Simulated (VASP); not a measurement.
## BiO2: density of states with PBE+ULG

The system is BiO2.

```
Bi O
1.0
     5.11280    0.00000    0.00000
     0.00000    5.11280    0.00000
     0.00000    0.00000    3.53328
Bi O
2 4
Cartesian
  0.0000 0.0000 1.7666
  2.5564 2.5564 0.0000
  1.5744 3.5384 1.7666
  0.9820 0.9820 0.0000
  4.1308 4.1308 0.0000
  3.5384 1.5744 1.7666
```

The cell comes from a database or a generator and needn't be the stable form of this composition.

- Program: VASP 6.6.1
- Task: density of states
- Functional: PBE
- Dispersion: ULG
- Potentials or basis: VASP PAW PBE potentials, release 64 (Bi_d, O)
- Cutoff: 520 eV
- k mesh: 4 × 4 × 6
- Occupations: tetrahedron, width 0.05 eV
- Spin: spin-orbit coupling, no magnetisation
- k mesh for the DOS: 6 × 6 × 9
- Occupations for the DOS: tetrahedron
- Further INCAR settings: ALGO = Normal; EDIFF = 1e-06

| Item | Value |
| --- | --- |
| Valence electrons inside the program's atomic spheres | Bi 12.58; O 4.96 |
| Dispersion energy per atom | -0.155 eV |

Wall time 8.6 min on 1 thread of Intel(R) Xeon(R) Platinum 8488C (Sapphire Rapids), with other jobs on the host, peak memory 0.62 GiB.
